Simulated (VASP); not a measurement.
# GeRh: structure and properties in VASP, part 2 of 5

How well does r2SCAN reproduce what experiment finds for GeRh? The cell is relaxed first, and properties follow on it. The start is a cell from a database of measured crystal structures.

VASP 6.6.1; r2SCAN; plane waves and PAW (Ge_d, Rh_pv).

Still holding for the runs below: The k-mesh is coarse for a metal.

So far. Step 2 (Relaxing cell and atoms (r2SCAN)): It ends with a largest force of 0.002 eV/Å and a pressure of 0.03 GPa. The volume lies -0.2 % from that of the database's start, which holds the thermal and zero-point expansion of its experiment. The relaxed cell has a, b, c = 5.676, 3.251, 6.495 Å (conventional setting).

### 3. Density, ELF and potential (r2SCAN)

A single point on the relaxed cell gives a clean self-consistent state, with density, ELF and potential written out.

Input file INCAR:

```
SYSTEM = GeRh
PREC = Accurate
ENCUT = 410
EDIFF = 1E-06
NELM = 100
ISMEAR = 0
SIGMA = 0.05
LREAL = .FALSE.
ALGO = Normal
METAGGA = R2SCAN
LASPH = .TRUE.
NBANDS = 71
LORBIT = 11
LWAVE = .FALSE.
LCHARG = .TRUE.
ISIF = 2
LELF = .TRUE.
LVHAR = .TRUE.
```

Input file POSCAR:

```
GeRh
1.0
    5.6755439096      0.0000000000      0.0000000000
    0.0000000000      3.2513660861      0.0000000000
    0.0000000000      0.0000000000      6.4952860596
Ge Rh
4 4
Direct
    0.8086124110      0.7500000000      0.5614265768
    0.1913875890      0.2500000000      0.4385734232
    0.6913875890      0.2500000000      0.0614265768
    0.3086124110      0.7500000000      0.9385734232
    0.9958806712      0.7500000000      0.2029454263
    0.0041193288      0.2500000000      0.7970545737
    0.5041193288      0.2500000000      0.7029454263
    0.4958806712      0.7500000000      0.2970545737
```

Input file KPOINTS:

```
Automatic mesh
0
Gamma
4 7 4
0 0 0
```

PAW data sets: Ge_d and Rh_pv (PBE family, release 64).

Run with:

```console
> mpirun -np 4 vasp_std
```

Log:

```text
[banner, memory and clock lines left out]
running    4 mpi-ranks, on    1 nodes
 distrk:  each k-point on    4 cores,    1 groups
 distr:  one band on    1 cores,    4 groups

 POSCAR found type information on POSCAR GeRh
 POSCAR found :  2 types and       8 ions
 [... a notice as in an earlier step ...]

 LDA part: xc-table for (None), standard interpolation
|                                                                             |
|           W    W    AA    RRRRR   N    N  II  N    N   GGGG   !!!           |
|           W    W   A  A   R    R  NN   N  II  NN   N  G    G  !!!           |
|           W    W  A    A  R    R  N N  N  II  N N  N  G       !!!           |
|           W WW W  AAAAAA  RRRRR   N  N N  II  N  N N  G  GGG   !            |
|           WW  WW  A    A  R   R   N   NN  II  N   NN  G    G                |
|           W    W  A    A  R    R  N    N  II  N    N   GGGG   !!!           |
|                                                                             |
|     The number of bands has been changed from the values supplied in        |
|     The orbitals not found in the WAVECAR file will be initialized with     |
|     random numbers, which is usually adequate. For correlated               |
|     calculations, however, you should redo the groundstate calculation.     |
|     I found NBANDS = 71. Now, NBANDS = 72.                                  |
|                                                                             |

 POSCAR, INCAR and KPOINTS ok, starting setup
 FFT: planning ... GRIDC
 FFT: planning ... GRID_SOFT
 FFT: planning ... GRID
 WAVECAR not read
 entering main loop
       N       E                     dE             d eps       ncg     rms          rms(c)
DAV:   1     0.150409483444E+04    0.15041E+04   -0.49631E+04  7392   0.382E+03
DAV:   2     0.873909988794E+02   -0.14167E+04   -0.13596E+04  5184   0.106E+03
DAV:   3    -0.163579588611E+03   -0.25097E+03   -0.24112E+03  5400   0.258E+02
DAV:   4    -0.180280351371E+03   -0.16701E+02   -0.16429E+02  6048   0.736E+01
DAV:   5    -0.180737651573E+03   -0.45730E+00   -0.45708E+00  5768   0.135E+01    0.242E+01
DAV:   6    -0.157253735197E+03    0.23484E+02   -0.24673E+01  5576   0.286E+01    0.721E+00
DAV:   7    -0.156508485366E+03    0.74525E+00   -0.29740E+00  5568   0.107E+01    0.444E+00
DAV:   8    -0.156521599517E+03   -0.13114E-01   -0.18029E-01  5768   0.224E+00    0.188E+00
DAV:   9    -0.156517040289E+03    0.45592E-02   -0.49807E-02  5688   0.151E+00    0.192E-01
DAV:  10    -0.156517987487E+03   -0.94720E-03   -0.39971E-03  6464   0.475E-01    0.944E-02
DAV:  11    -0.156518068279E+03   -0.80791E-04   -0.38716E-04  6304   0.117E-01    0.487E-02
DAV:  12    -0.156518031947E+03    0.36331E-04   -0.48142E-05  6232   0.496E-02    0.124E-02
DAV:  13    -0.156518038220E+03   -0.62725E-05   -0.30544E-06  4192   0.161E-02    0.271E-03
DAV:  14    -0.156518037696E+03    0.52376E-06   -0.77577E-07  3208   0.743E-03
   1 F= -.15651804E+03 E0= -.15651526E+03  d E =-.555884E-02
```

Wall time 2.8 min (4 MPI ranks of Intel Xeon Platinum 8259CL at 2.50GHz (Skylake/Cascade Lake), shared host); peak memory 0.75 GiB; 11 min of CPU time.

OUTCAR, selected parts (step 3):

```text
  LATTYP: Found a simple orthorhombic cell.
 ALAT       =     3.2513660861
 B/A-ratio  =     1.7455874729
 C/A-ratio  =     1.9977098511

 Found     36 irreducible k-points:

   k-points           NKPTS =     36   k-points in BZ     NKDIM =     36   number of bands    NBANDS=     72

   ENCUT  =  410.0 eV  30.13 Ry    5.49 a.u.   9.37  5.37 10.72*2*pi/ulx,y,z

   NELECT =     116.0000    total number of electrons

 E-fermi :   9.4672

 k-point     1 :       0.0000    0.0000    0.0000
  band No.  band energies     occupation
    ...
     54       7.8949      2.00000
     55       8.0562      2.00000
     56       8.2275      2.00000
     57       8.3243      2.00000
     58       8.9613      2.00000
     59       9.8590      0.00000
     60      11.1007      0.00000
     61      11.7556      0.00000
     62      12.0113      0.00000
     63      14.5444      0.00000
    ...

 k-point     2 :       0.2500    0.0000    0.0000
  band No.  band energies     occupation
    ...
     54       7.8473      2.00000
     55       7.9692      2.00000
     56       8.1033      2.00000
     57       8.3158      2.00000
     58       8.6028      2.00000
     59      10.1626      0.00000
     60      11.9100      0.00000
     61      12.2800      0.00000
     62      13.0592      0.00000
     63      13.2517      0.00000
    ...

  Total        0.0566980      0.0053084      0.0040199      0.0000000      0.0000000      0.0000000
  in kB        0.7578912      0.0709586      0.0537347      0.0000000      0.0000000      0.0000000
  external PRESSURE =       0.2941948 kB  Pullay stress =       0.0000000 kB

  energy-cutoff  :      410.00
  volume of cell :      119.86
      direct lattice vectors                 reciprocal lattice vectors
     5.675543910  0.000000000  0.000000000     0.176194567  0.000000000  0.000000000
     0.000000000  3.251366086  0.000000000     0.000000000  0.307563028  0.000000000
     0.000000000  0.000000000  6.495286060     0.000000000  0.000000000  0.153957807

 POSITION                                       TOTAL-FORCE (eV/Angst)
 -----------------------------------------------------------------------------------
      4.58932      2.43852      3.64663        -0.000425      0.000000     -0.001838
      1.08623      0.81284      2.84866         0.000425     -0.000000      0.001838
      3.92400      0.81284      0.39898         0.000425     -0.000000     -0.001838
      1.75154      2.43852      6.09630        -0.000425     -0.000000      0.001838
      5.65216      2.43852      1.31819        -0.001291     -0.000000      0.001760
      0.02338      0.81284      5.17710         0.001291     -0.000000     -0.001760
      2.86115      0.81284      4.56583         0.001291     -0.000000      0.001760
      2.81439      2.43852      1.92945        -0.001291      0.000000     -0.001760
 -----------------------------------------------------------------------------------
    total drift:                               -0.000000      0.000000     -0.000000

  FREE ENERGIE OF THE ION-ELECTRON SYSTEM (eV)
  ---------------------------------------------------
  free  energy   TOTEN  =      -156.5180376960 eV

  energy  without entropy=     -156.5124788529  energy(sigma->0) =     -156.51525827

 total charge
# of ion       s       p       d       tot
------------------------------------------
    1        1.103   1.220  10.114  12.437
    2        1.103   1.220  10.114  12.437
    3        1.103   1.220  10.114  12.437
    4        1.103   1.220  10.114  12.437
    5        0.353   6.293   7.303  13.948
    6        0.353   6.293   7.303  13.948
    7        0.353   6.293   7.303  13.948
    8        0.353   6.293   7.303  13.948
--------------------------------------------------
tot          5.823  30.054  69.666 105.543

[... 5 parts as in an earlier step ...]

[... 5 further parts left out ...]
```

Numbers from this step:

- SCF cycles: 14
- bands: 72
- free energy (TOTEN): -156.5180 eV
- energy at zero smearing: -156.5153 eV
- pressure: 0.02942 GPa

Valence electrons inside each PAW sphere by angular momentum. Sphere charges, by row:

| atom | s (e) | p (e) | d (e) | tot (e) |
| --- | --- | --- | --- | --- |
| Ge1 | 1.103 | 1.22 | 10.11 | 12.44 |
| Ge2 | 1.103 | 1.22 | 10.11 | 12.44 |
| Ge3 | 1.103 | 1.22 | 10.11 | 12.44 |
| Ge4 | 1.103 | 1.22 | 10.11 | 12.44 |
| Rh5 | 0.353 | 6.293 | 7.303 | 13.95 |
| Rh6 | 0.353 | 6.293 | 7.303 | 13.95 |
| Rh7 | 0.353 | 6.293 | 7.303 | 13.95 |
| Rh8 | 0.353 | 6.293 | 7.303 | 13.95 |

Valence density in the ac plane at fractional y = 0.250, with atoms of Ge and Rh within 0.2 Å of it. It is the smooth field of the valence electrons, not physical close to the nuclei.

Values in e/Å³, 18 rows by 16 columns, each cell a mean:
```
 1  0  0  0  0  0  0  0  0  1  2  2  1  1  0  1
 3  2  1  0  0  0  0  0  0  0  0  0  0  1  1  3
 8  5  2  0  0  0  1  1  1  1  0  0  0  1  3  6
 9  6  2  0  0  0  2  4  5  3  1  0  0  1  3  8
 7  4  1  0  0  1  3  7  9  6  2  0  0  1  2  6
 2  1  1  0  0  1  3  8  9  6  2  0  0  0  1  2
 1  0  0  0  0  1  2  4  5  4  1  0  0  0  0  0
 0  0  1  1  1  0  1  1  1  1  0  0  0  0  0  0
 0  1  5  7  4  1  0  0  0  0  0  0  0  0  0  0
 0  3 11 15  8  1  0  0  0  0  0  0  0  0  0  0
 0  3 10 13  7  1  0  0  0  0  0  0  0  0  0  0
 0  1  3  4  2  0  0  0  0  0  0  0  0  0  0  0
 0  0  0  0  0  0  0  0  0  0  0  0  0  0  0  0
 0  0  0  0  0  0  0  0  0  0  0  0  0  0  0  0
 0  0  0  0  0  0  0  0  0  0  1  2  1  0  0  0
 0  0  0  0  0  0  0  0  0  2  6  9  4  1  0  0
 0  0  0  0  0  0  0  0  0  3 12 16  8  2  0  0
 0  0  0  0  0  0  0  0  0  2  8 11  6  1  0  0
```
Columns run along a (5.7 Å), rows up along c (6.5 Å). Atoms in or near the plane, at fractional coordinates: Ge at (0.19, 0.44), Ge at (0.69, 0.06), Rh at (0.00, 0.80), Rh at (0.50, 0.70).

Electrostatic potential energy in the ac plane at fractional y = 0.250, with atoms of Ge and Rh within 0.2 Å of it. With pseudopotentials it is smooth inside the atoms' cores, unlike the true potential.

Ten even steps from '_' (-62 eV) to '@' (3 eV), each cell a mean:
```
##%%@@@@@@@@@@@@@@##++==++%%%%%%
--==##@@@@@@@@@@@@@@%%%%%%%%**--
__..++%%@@@@%%##**##%%@@@@%%--__
____==%%@@%%++::..--**@@@@##::__
__..++@@@@##--______==%%@@%%==..
==++%%@@@@##::______==%%@@@@##++
%%%%@@@@@@%%++::..::**@@@@@@@@@@
@@%%****##%%%%****##@@@@@@@@@@@@
%%++--::--##@@@@@@@@@@@@@@@@@@@@
%%==..__..++%%@@@@@@@@@@@@@@@@@@
%%==..__::++@@@@@@@@@@@@@@@@@@@@
@@**==--==##@@@@@@@@@@@@@@@@@@@@
@@@@%%##%%@@@@@@@@@@@@@@@@@@@@@@
@@@@@@@@@@@@@@@@@@@@@@%%@@@@@@@@
@@@@@@@@@@@@@@@@@@%%++++**%%@@@@
@@@@@@@@@@@@@@@@%%++::..--**@@@@
@@@@@@@@@@@@@@@@##==..__..++%%@@
@@@@@@@@@@@@@@@@%%==....::**%%@@
```
Columns run along a (5.7 Å; values clipped at the 3rd and 97th percentile), rows up along c (6.5 Å). Atoms in or near the plane, at fractional coordinates: Ge at (0.19, 0.44), Ge at (0.69, 0.06), Rh at (0.00, 0.80), Rh at (0.50, 0.70).

ELF in the ac plane at fractional y = 0.250, with atoms of Ge and Rh within 0.2 Å of it. It is the smooth field of the valence electrons, not physical close to the nuclei.

Ten even steps from '0' (0.02) to '9' (0.52), each cell a mean:
```
4444434589889964
7755555568999766
2664544665577564
0464546766445462
4654547315634476
7645546204645457
5689956668646545
8999985566555445
7865797433433225
6623488643211014
7633488642110014
8876787533210014
7887765444543224
5665433467776544
3332112478877764
3211001478435885
4221001466234886
3332212467335985
```
Columns run along a (5.7 Å), rows up along c (6.5 Å). Atoms in or near the plane, at fractional coordinates: Ge at (0.19, 0.44), Ge at (0.69, 0.06), Rh at (0.00, 0.80), Rh at (0.50, 0.70).

In this run the pressure is 0.03 GPa, small enough to go on.

[end of part 2 of 5]

[Lines on the potential files, build, host, timing and source positions are cut from VASP's logs without a mark.]

[Logs are printed without paths, hosts, clocks, repeated set-up lines and the standing remarks that a program may print on its own settings, such as how far it seeks lower states.]

[Hosts, paths, dates, database ids (printed as entryN), source tags and the programs' standing remarks are cut or masked in the printed files.]

[A measured line is paired with the nearest computed mode of its activity, which favours agreement.]

[In band tables of VASP the shares of atoms and orbitals are scaled to a sum of 1 inside the atoms' spheres.]
